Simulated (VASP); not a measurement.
# What spin-orbit coupling changes in Ga, part 2 of 4

Aim: run bands, DOS and a relaxation of Ga twice, without and with spin-orbit coupling. All runs use PBE. Left out of this account: 1 further run (fields: a reference on another mesh). The start is a cell from a database of measured crystal structures.

VASP 6.6.1, plane waves and PAW; the level of theory is named at each step.

Still holding for the runs below: The k-mesh is coarse for a metal.

So far. Step 2 (Bands along the symmetry lines (PBE)): There is no gap at this level.

### Step 3. Bands along the symmetry lines (PBE + SOC)

This step: PBE, spin-orbit coupling; plane waves and PAW (Ga_d) (VASP 6.6.1).

The mesh alone shows little of the dispersion and can miss band extrema, so KPOINTS_OPT adds a path through the symmetry points after the self-consistent cycle. Spin-orbit coupling needs spinors and the noncollinear program, where each band holds one electron.

Contents of INCAR:

```
SYSTEM = Ga
PREC = Accurate
ENCUT = 400
EDIFF = 1E-06
NELM = 100
ISMEAR = -1
SIGMA = 0.05
LREAL = .FALSE.
ALGO = Normal
GGA = PE
LNONCOLLINEAR = .TRUE.
MAGMOM = 0 0 0 0 0 0 0 0 0 0 0 0
NBANDS = 64
GGA_COMPAT = .FALSE.
LASPH = .TRUE.
LSORBIT = .TRUE.
LORBIT = 11
LWAVE = .FALSE.
LCHARG = .FALSE.
KPAR = 4
```

Contents of POSCAR:

```
Ga
1.0
    2.2553500000     -3.8224000000      0.0000000000
    2.2553500000      3.8224000000      0.0000000000
    0.0000000000      0.0000000000      4.5167000000
Ga
4
Direct
    0.8475000000      0.1525000000      0.9215000000
    0.3475000000      0.6525000000      0.5785000000
    0.1525000000      0.8475000000      0.0785000000
    0.6525000000      0.3475000000      0.4215000000
```

Contents of KPOINTS:

```
Automatic mesh
0
Gamma
7 7 6
0 0 0
```

Contents of KPOINTS_OPT:

```
Line mode
16
Line-mode
Reciprocal
  0.00000000   0.00000000   0.00000000 GAMMA
  0.33703534   0.33703534   0.00000000 X

  0.33703534   0.33703534   0.00000000 X
  0.00000000   0.50000000   0.00000000 S

  0.00000000   0.50000000   0.00000000 S
  0.00000000   0.50000000   0.50000000 R

  0.00000000   0.50000000   0.50000000 R
  0.33703534   0.33703534   0.50000000 A

  0.33703534   0.33703534   0.50000000 A
  0.00000000   0.00000000   0.50000000 Z

  0.00000000   0.00000000   0.50000000 Z
  0.00000000   0.00000000   0.00000000 GAMMA

  0.00000000   0.00000000   0.00000000 GAMMA
 -0.50000000   0.50000000   0.00000000 Y

 -0.50000000   0.50000000   0.00000000 Y
 -0.33703534   0.66296466   0.00000000 X1

 -0.33703534   0.66296466   0.00000000 X1
 -0.33703534   0.66296466   0.50000000 A1

 -0.33703534   0.66296466   0.50000000 A1
 -0.50000000   0.50000000   0.50000000 T

 -0.50000000   0.50000000   0.50000000 T
 -0.50000000   0.50000000   0.00000000 Y

  0.00000000   0.00000000   0.50000000 Z
 -0.50000000   0.50000000   0.50000000 T
```

Potentials, in the order of the species: Ga_d (PBE family, release 64).

On the command line:

```console
mpirun -np 4 vasp_ncl
```

What it wrote:

```text
[... set-up lines as in an earlier step ...]
 entering main loop
       N       E                     dE             d eps       ncg     rms          rms(c)
DAV:   1     0.445029003687E+03    0.44503E+03   -0.20615E+04  8512   0.267E+03
DAV:   2     0.617307925249E+02   -0.38330E+03   -0.37275E+03  8232   0.642E+02
DAV:   3    -0.778160488652E+01   -0.69512E+02   -0.67537E+02  9456   0.190E+02
DAV:   4    -0.115651173877E+02   -0.37835E+01   -0.37231E+01  9312   0.480E+01
DAV:   5    -0.116824952102E+02   -0.11738E+00   -0.11719E+00  9664   0.943E+00    0.256E+00
DAV:   6    -0.116056804643E+02    0.76815E-01   -0.25654E-01  9816   0.663E+00    0.140E+00
DAV:   7    -0.115902663257E+02    0.15414E-01   -0.58792E-02 10256   0.254E+00    0.328E-01
DAV:   8    -0.115898068573E+02    0.45947E-03   -0.19184E-02  8824   0.152E+00    0.593E-02
DAV:   9    -0.115899852870E+02   -0.17843E-03   -0.20087E-03  9152   0.512E-01    0.454E-02
DAV:  10    -0.115899990104E+02   -0.13723E-04   -0.37496E-04  8896   0.200E-01    0.135E-02
DAV:  11    -0.115900075106E+02   -0.85002E-05   -0.59667E-05 12368   0.585E-02    0.682E-03
DAV:  12    -0.115900086730E+02   -0.11624E-05   -0.79447E-06  7600   0.174E-02    0.304E-03
DAV:  13    -0.115900084000E+02    0.27300E-06   -0.13871E-06  6576   0.131E-02
   1 F= -.11590008E+02 E0= -.11585943E+02  d E =-.813119E-02  mag=    -0.0000     0.0000    -0.0000
 Start KPOINTS_OPT (optional k-point list driver)
k-point batch [1-64\192]
       N       E                     dE             ncg
DAV:   1     0.466152878697E+04   -0.66909E+05     8504
DAV:   2    -0.200561033165E+05   -0.24718E+05     8200
DAV:   3    -0.245478180169E+05   -0.44917E+04     9536
DAV:   4    -0.247823417362E+05   -0.23452E+03     9096
DAV:   5    -0.247901422591E+05   -0.78005E+01     9968
DAV:   6    -0.247904548368E+05   -0.31258E+00    11424
DAV:   7    -0.247904601320E+05   -0.52952E-02    10776
DAV:   8    -0.247904602911E+05   -0.15909E-03    11320
DAV:   9    -0.247904602929E+05   -0.18004E-05     5680
DAV:  10    -0.247904602932E+05   -0.37621E-06     5152
[...]
k-point batch [129-192\192]
       N       E                     dE             ncg
DAV:   1     0.448907557663E+04   -0.79604E+05     8544
DAV:   2    -0.202370763774E+05   -0.24726E+05     8232
DAV:   3    -0.246365385277E+05   -0.43995E+04     9480
DAV:   4    -0.248635451881E+05   -0.22701E+03     9272
DAV:   5    -0.248708862522E+05   -0.73411E+01    10032
DAV:   6    -0.248711742397E+05   -0.28799E+00    11504
DAV:   7    -0.248711792598E+05   -0.50201E-02    10872
DAV:   8    -0.248711794220E+05   -0.16222E-03    11368
DAV:   9    -0.248711794238E+05   -0.17944E-05     5696
DAV:  10    -0.248711794242E+05   -0.37357E-06     5280
```

Elapsed: 6.6 min, on 4 MPI ranks of AMD EPYC 7R43, shared host; peak memory 2.5 GiB; 26 min of CPU time.

OUTCAR, selected parts (step 3):

```text
 Found     64 irreducible k-points:

   k-points           NKPTS =     64   k-points in BZ     NKDIM =     64   number of bands    NBANDS=     64

   NELECT =      52.0000    total number of electrons

 E-fermi :   5.1835

 k-point     1 :       0.0000    0.0000    0.0000
  band No.  band energies     occupation
    ...
     48       3.4223      1.00000
     49       3.5177      1.00000
     50       3.5177      1.00000
     51       4.2128      1.00000
     52       4.2128      1.00000
     53       6.0154      0.00000
     54       6.0154      0.00000
     55       6.0314      0.00000
     56       6.0314      0.00000
     57       6.0830      0.00000
    ...

 k-point     2 :       0.1429    0.0000    0.0000
  band No.  band energies     occupation
    ...
     48       1.5585      1.00000
     49       3.7245      1.00000
     50       3.7245      1.00000
     51       4.6262      0.99999
     52       4.6262      0.99999
     53       5.5948      0.00027
     54       5.5948      0.00027
     55       6.8941      0.00000
     56       6.8941      0.00000
     57       8.0649      0.00000
    ...

  Total        0.2460853      1.8891563      0.7420282      0.0000000     -0.0000000      0.0000000
  in kB        5.0628482     38.8666539     15.2661551      0.0000000     -0.0000000      0.0000000
  external PRESSURE =      19.7318857 kB  Pullay stress =       0.0000000 kB

 POSITION                                       TOTAL-FORCE (eV/Angst)
 -----------------------------------------------------------------------------------
      2.25535     -2.65657      4.16214         0.000000      0.419304     -0.117576
      2.25535      1.16583      2.61291         0.000000      0.419304      0.117576
      2.25535      2.65657      0.35456         0.000000     -0.419304      0.117576
      2.25535     -1.16583      1.90379         0.000000     -0.419304     -0.117576
 -----------------------------------------------------------------------------------
    total drift:                               -0.000000     -0.000000      0.000000

  FREE ENERGIE OF THE ION-ELECTRON SYSTEM (eV)
  ---------------------------------------------------
  free  energy   TOTEN  =       -11.5900084000 eV

  energy  without entropy=      -11.5818772107  energy(sigma->0) =      -11.58594281

 Spin-Orbit-Coupling matrix elements
 Ion:    1  E_soc:     -0.0118995
 Ion:    2  E_soc:     -0.0118995
 Ion:    3  E_soc:     -0.0118995
 Ion:    4  E_soc:     -0.0118995

 total charge
# of ion       s       p       d       tot
------------------------------------------
    1        0.955   0.717   9.957  11.629
    2        0.955   0.717   9.957  11.629
    3        0.955   0.717   9.957  11.629
    4        0.955   0.717   9.957  11.629
--------------------------------------------------
tot          3.822   2.868  39.827  46.517

 magnetization (x)
# of ion       s       p       d       tot
------------------------------------------
    1        0.000   0.000  -0.000   0.000
    2       -0.000  -0.000   0.000  -0.000
    3        0.000   0.000  -0.000   0.000
    4       -0.000  -0.000   0.000  -0.000
--------------------------------------------------
tot          0.000   0.000   0.000   0.000

 magnetization (y)
# of ion       s       p       d       tot
------------------------------------------
    1        0.000   0.000   0.000   0.000
    2        0.000   0.000   0.000   0.000
    3        0.000   0.000   0.000   0.000
    4        0.000   0.000   0.000   0.000
--------------------------------------------------
tot          0.000   0.000   0.000   0.000

 magnetization (z)
# of ion       s       p       d       tot
------------------------------------------
    1        0.000   0.000   0.000   0.000
    2        0.000   0.000   0.000   0.000
    3        0.000   0.000   0.000   0.000
    4        0.000   0.000   0.000   0.000
--------------------------------------------------
tot          0.000   0.000   0.000   0.000

[... 8 parts as in an earlier step ...]

[... 5 further parts left out ...]
```

LASPH is switched on together with spin-orbit coupling, so the change from the scalar run holds both.

This step gave:

```yaml
bands: 64
free_energy_toten: -11.59 eV
energy_at_zero_smearing: -11.59 eV
fermi_energy: 5.184 eV
pressure: 1.973 GPa
```

On-site spin-orbit energy by atom:

| atom | on-site spin-orbit energy (eV) |
| --- | --- |
| Ga1 | -0.0119 |
| Ga2 | -0.0119 |
| Ga3 | -0.0119 |
| Ga4 | -0.0119 |

Electronic bands along the path, in eV, zero at the Fermi level; # counts the bands kept:

| point | #9 | #10 | #11 | #12 | #13 | #14 | #15 | #16 |
| --- | --- | --- | --- | --- | --- | --- | --- | --- |
| Γ | -1.67 | -1.67 | -0.97 | -0.97 | 0.83 | 0.83 | 0.85 | 0.85 |
| 0.47 of the way | -1.62 | -1.62 | -0.50 | -0.50 | 0.89 | 0.89 | 2.40 | 2.40 |
| X | -1.04 | -1.04 | -0.44 | -0.44 | -0.16 | -0.16 | 0.94 | 0.94 |
| 0.47 of the way | -1.19 | -1.19 | -1.12 | -1.12 | 0.62 | 0.62 | 0.78 | 0.78 |
| S | -1.36 | -1.36 | -1.36 | -1.36 | 0.67 | 0.67 | 0.67 | 0.67 |
| 0.47 of the way | -2.11 | -2.11 | -2.09 | -2.09 | 1.90 | 1.90 | 1.91 | 1.91 |
| R | -1.68 | -1.68 | -1.67 | -1.67 | 0.36 | 0.36 | 0.38 | 0.38 |
| 0.47 of the way | -2.83 | -2.83 | -2.83 | -2.83 | 2.01 | 2.01 | 2.03 | 2.03 |
| A | -3.77 | -3.77 | -3.76 | -3.76 | 4.02 | 4.02 | 4.06 | 4.06 |
| 0.47 of the way | -2.13 | -2.13 | -2.13 | -2.13 | 2.53 | 2.53 | 2.58 | 2.58 |
| Z | -0.12 | -0.12 | -0.12 | -0.12 | 0.05 | 0.05 | 0.05 | 0.05 |
| 0.53 of the way | -1.26 | -1.26 | -0.71 | -0.71 | 0.64 | 0.64 | 0.95 | 0.95 |
| Γ | -1.67 | -1.67 | -0.97 | -0.97 | 0.83 | 0.83 | 0.85 | 0.85 |
| 0.53 of the way | -2.37 | -2.37 | -2.02 | -2.02 | 1.73 | 1.73 | 2.93 | 2.93 |
| Y | -1.73 | -1.73 | -1.51 | -1.51 | 0.96 | 0.96 | 1.02 | 1.02 |
| 0.53 of the way | -1.53 | -1.53 | -1.33 | -1.33 | 1.24 | 1.24 | 1.42 | 1.42 |
| X1 | -1.04 | -1.04 | -0.44 | -0.44 | -0.16 | -0.16 | 0.94 | 0.94 |
| 0.47 of the way | -2.69 | -2.69 | -2.01 | -2.01 | 2.56 | 2.56 | 2.76 | 2.76 |
| A1 | -3.77 | -3.77 | -3.76 | -3.76 | 4.02 | 4.02 | 4.06 | 4.06 |
| 0.47 of the way | -3.18 | -3.18 | -3.18 | -3.18 | 1.53 | 1.53 | 1.54 | 1.54 |
| T | -1.32 | -1.32 | -1.32 | -1.32 | -0.96 | -0.96 | -0.96 | -0.96 |
| 0.53 of the way | -2.88 | -2.88 | -1.11 | -1.11 | 0.88 | 0.88 | 1.21 | 1.21 |
| Y | -1.73 | -1.73 | -1.51 | -1.51 | 0.96 | 0.96 | 1.02 | 1.02 |
| jump to Z | -0.12 | -0.12 | -0.12 | -0.12 | 0.05 | 0.05 | 0.05 | 0.05 |
| 0.53 of the way | -0.85 | -0.85 | -0.85 | -0.85 | -0.37 | -0.37 | -0.37 | -0.37 |
| T | -1.32 | -1.32 | -1.32 | -1.32 | -0.96 | -0.96 | -0.96 | -0.96 |

Force by atom:

| atom | x (eV/Å) | y (eV/Å) | z (eV/Å) | size |
| --- | --- | --- | --- | --- |
| Ga1 | 0.000 | 0.419 | -0.118 | 0.435 |
| Ga2 | 0.000 | 0.419 | 0.118 | 0.435 |
| Ga3 | 0.000 | -0.419 | 0.118 | 0.435 |
| Ga4 | 0.000 | -0.419 | -0.118 | 0.435 |

There is no gap at this level. Without the coupling there was no gap either. The run took 3.9 times the core time, with 64 spinor bands against 40.

### Step 4. Density of states (PBE)

This step: PBE; plane waves and PAW (Ga_d) (VASP 6.6.1).

Here the states are counted by energy and projected on the atoms.

Contents of INCAR:

```
SYSTEM = Ga
PREC = Accurate
ENCUT = 400
EDIFF = 1E-06
NELM = 100
ISMEAR = -5
SIGMA = 0.05
LREAL = .FALSE.
ALGO = Normal
GGA = PE
NBANDS = 40
LORBIT = 11
LWAVE = .FALSE.
LCHARG = .FALSE.
KPAR = 4
NEDOS = 2001
```

POSCAR is that of step 3.

KPOINTS is that of step 3.

On the command line:

```console
mpirun -np 4 vasp_std
```

What it wrote:

```text
[... set-up lines as in an earlier step ...]
 entering main loop
       N       E                     dE             d eps       ncg     rms          rms(c)
DAV:   1     0.372958093660E+03    0.37296E+03   -0.20453E+04  5760   0.213E+03
DAV:   2     0.406728812542E+02   -0.33229E+03   -0.31576E+03  5160   0.491E+02
DAV:   3    -0.100302696650E+02   -0.50703E+02   -0.50128E+02  5800   0.135E+02
DAV:   4    -0.116266851850E+02   -0.15964E+01   -0.15941E+01  5992   0.279E+01
DAV:   5    -0.116582467864E+02   -0.31562E-01   -0.31594E-01  6360   0.403E+00    0.255E+00
DAV:   6    -0.115757416885E+02    0.82505E-01   -0.16658E-01  6920   0.504E+00    0.140E+00
DAV:   7    -0.115594489600E+02    0.16293E-01   -0.50204E-02  7800   0.221E+00    0.308E-01
DAV:   8    -0.115584075404E+02    0.10414E-02   -0.12777E-02  5656   0.105E+00    0.480E-02
DAV:   9    -0.115585391724E+02   -0.13163E-03   -0.11240E-03  5936   0.293E-01    0.253E-02
DAV:  10    -0.115585338223E+02    0.53501E-05   -0.17626E-04  5936   0.125E-01    0.680E-03
DAV:  11    -0.115585336569E+02    0.16540E-06   -0.28323E-05  5904   0.492E-02    0.448E-03
DAV:  12    -0.115585317325E+02    0.19245E-05   -0.10022E-05  5904   0.338E-02    0.908E-04
DAV:  13    -0.115585313964E+02    0.33602E-06   -0.92364E-07  3944   0.880E-03
   1 F= -.11558531E+02 E0= -.11558531E+02  d E =0.000000E+00
 -----------------------------------------------------------------------------
|                                                                             |
|           W    W    AA    RRRRR   N    N  II  N    N   GGGG   !!!           |
|           W    W   A  A   R    R  NN   N  II  NN   N  G    G  !!!           |
|           W    W  A    A  R    R  N N  N  II  N N  N  G       !!!           |
|           W WW W  AAAAAA  RRRRR   N  N N  II  N  N N  G  GGG   !            |
|           WW  WW  A    A  R   R   N   NN  II  N   NN  G    G                |
|           W    W  A    A  R    R  N    N  II  N    N   GGGG   !!!           |
|                                                                             |
|     Tetrahedron method does not include variations of the Fermi             |
|     occupations, so forces and stress will be inaccurate. We suggest        |
|     using a different smearing scheme ISMEAR = 1 or 2 for metals in         |
|     relaxations.                                                            |
|                                                                             |
 -----------------------------------------------------------------------------
```

It took 32 s on 4 MPI ranks; peak memory 0.79 GiB.

OUTCAR, selected parts (step 4):

```text
 Found     64 irreducible k-points:

   NELECT =      52.0000    total number of electrons

 E-fermi :   5.1015

 k-point     1 :       0.0000    0.0000    0.0000
  band No.  band energies     occupation
    ...
     22       0.7631      2.00000
     23       1.4186      2.00000
     24       3.4243      2.00000
     25       3.5222      2.00000
     26       4.2185      2.00000
     27       6.0168      0.00000
     28       6.0491      0.00000
     29       6.0627      0.00000
     30      10.2287      0.00000
     31      10.5571      0.00000
    ...

 k-point     2 :       0.1429    0.0000    0.0000
  band No.  band energies     occupation
    ...
     22       0.5922      2.00000
     23       1.5370      2.00000
     24       1.5528      2.00000
     25       3.7295      2.00000
     26       4.6268      2.00679
     27       5.5972      0.00000
     28       6.8958      0.00000
     29       8.0666      0.00000
     30       9.1415      0.00000
     31       9.3096      0.00000
    ...

  Total        0.1368160      2.0424926      0.9063746      0.0000000     -0.0000000      0.0000000
  in kB        2.8147911     42.0213260     18.6473433      0.0000000     -0.0000000      0.0000000
  external PRESSURE =      21.1611535 kB  Pullay stress =       0.0000000 kB

 POSITION                                       TOTAL-FORCE (eV/Angst)
 -----------------------------------------------------------------------------------
      2.25535     -2.65657      4.16214         0.000000      0.434394     -0.118738
      2.25535      1.16583      2.61291         0.000000      0.434394      0.118738
      2.25535      2.65657      0.35456         0.000000     -0.434394      0.118738
      2.25535     -1.16583      1.90379         0.000000     -0.434394     -0.118738
 -----------------------------------------------------------------------------------
    total drift:                               -0.000000     -0.000000      0.000000

  FREE ENERGIE OF THE ION-ELECTRON SYSTEM (eV)
  ---------------------------------------------------
  free  energy   TOTEN  =       -11.5585313964 eV

  energy  without entropy=      -11.5585313964  energy(sigma->0) =      -11.55853140

 total charge
# of ion       s       p       d       tot
------------------------------------------
    1        0.957   0.716   9.957  11.630
    2        0.957   0.716   9.957  11.630
    3        0.957   0.716   9.957  11.630
    4        0.957   0.716   9.957  11.630
--------------------------------------------------
tot          3.828   2.866  39.827  46.520

[... 9 parts as in an earlier step ...]

[... 5 further parts left out ...]
```

At this level the cell is under a pressure of 2.1 GPa, so at these settings it is away from equilibrium. With tetrahedra the forces and stress of a metal are not exact derivatives of the energy.

This step gave:

* bands: 40
* free energy (TOTEN): -11.56 eV
* Fermi energy: 5.101 eV
* pressure: 2.116 GPa
* DOS at the Fermi level: 0.3478 states/eV/cell

The density of states has structure finer than the step of the table below, so its rows give means over 0.5 eV, whole bins alone (the curve runs from -12.0 to 4.18 eV). Peaks (eV: height): total -1.59: 2.42, 1.12: 2.67, 2.96: 2.26, 3.91: 1.96; Ga p -1.59: 1.03, 1.12: 0.816, 2.96: 0.805, 3.91: 0.756; Ga s -8.65: 0.466, -7.02: 0.678, -5.39: 0.614, 1.12: 0.571; Ga d -1.59: 0.0764, 1.12: 0.179, 2.96: 0.185, 3.98: 0.182.

States under -12.0 eV and over 4.2 eV are left out. Density of states against energy, zero at the Fermi level; means over each step; values in states/eV/cell:

| energy (eV) | total | Ga p | Ga s | Ga d |
| --- | --- | --- | --- | --- |
| -11.5 | 0 | 0 | 0 | 0 |
| -11.0 | 0.0804 | 7.6e-4 | 0.0430 | 4.8e-5 |
| -10.5 | 0.369 | 0.00781 | 0.194 | 0.00137 |
| -10.0 | 0.543 | 0.0195 | 0.279 | 0.00373 |
| -9.5 | 0.722 | 0.0360 | 0.364 | 0.00744 |
| -9.0 | 0.893 | 0.0557 | 0.443 | 0.0119 |
| -8.5 | 0.860 | 0.0627 | 0.422 | 0.0139 |
| -8.0 | 0.839 | 0.0696 | 0.410 | 0.0161 |
| -7.5 | 1.11 | 0.0994 | 0.545 | 0.0246 |
| -7.0 | 1.31 | 0.131 | 0.633 | 0.0295 |
| -6.5 | 0.691 | 0.0786 | 0.328 | 0.0156 |
| -6.0 | 0.931 | 0.128 | 0.422 | 0.0219 |
| -5.5 | 1.34 | 0.213 | 0.576 | 0.0323 |
| -5.0 | 1.33 | 0.226 | 0.565 | 0.0349 |
| -4.5 | 1.04 | 0.193 | 0.425 | 0.0295 |
| -4.0 | 0.919 | 0.195 | 0.345 | 0.0273 |
| -3.5 | 1.13 | 0.281 | 0.365 | 0.0335 |
| -3.0 | 1.34 | 0.396 | 0.335 | 0.0386 |
| -2.5 | 1.33 | 0.461 | 0.226 | 0.0376 |
| -2.0 | 1.74 | 0.681 | 0.196 | 0.0518 |
| -1.5 | 2.24 | 0.961 | 0.167 | 0.0729 |
| -1.0 | 1.67 | 0.741 | 0.123 | 0.0615 |
| -0.5 | 1.21 | 0.516 | 0.121 | 0.0524 |
| 0.0 | 0.441 | 0.177 | 0.0550 | 0.0218 |
| 0.5 | 0.963 | 0.343 | 0.154 | 0.0600 |
| 1.0 | 2.22 | 0.702 | 0.460 | 0.146 |
| 1.5 | 2.10 | 0.667 | 0.398 | 0.148 |
| 2.0 | 1.51 | 0.503 | 0.251 | 0.114 |
| 2.5 | 1.66 | 0.577 | 0.257 | 0.129 |
| 3.0 | 2.04 | 0.729 | 0.304 | 0.164 |
| 3.5 | 1.69 | 0.643 | 0.220 | 0.143 |

Force by atom:

| atom | x (eV/Å) | y (eV/Å) | z (eV/Å) | size |
| --- | --- | --- | --- | --- |
| Ga1 | 0.000 | 0.434 | -0.119 | 0.450 |
| Ga2 | 0.000 | 0.434 | 0.119 | 0.450 |
| Ga3 | 0.000 | -0.434 | 0.119 | 0.450 |
| Ga4 | 0.000 | -0.434 | -0.119 | 0.450 |

Of the states within 0.3 eV of the Fermi level, the largest shares in the PAW spheres are Ga p 40 % and Ga s 12 %. The rest lies in smaller channels or between the spheres.

(Part 2 of 4 ends here.)

[Lines on the potential files, build, host, timing and source positions are cut from VASP's logs without a mark.]

[Logs are printed without paths, hosts, clocks, repeated set-up lines and the standing remarks that a program may print on its own settings, such as how far it seeks lower states.]

[Hosts, paths, dates, database ids (printed as entryN), source tags and the programs' standing remarks are cut or masked in the printed files.]

[A measured line is paired with the nearest computed mode of its activity, which favours agreement.]

[In band tables of VASP the shares of atoms and orbitals are scaled to a sum of 1 inside the atoms' spheres.]
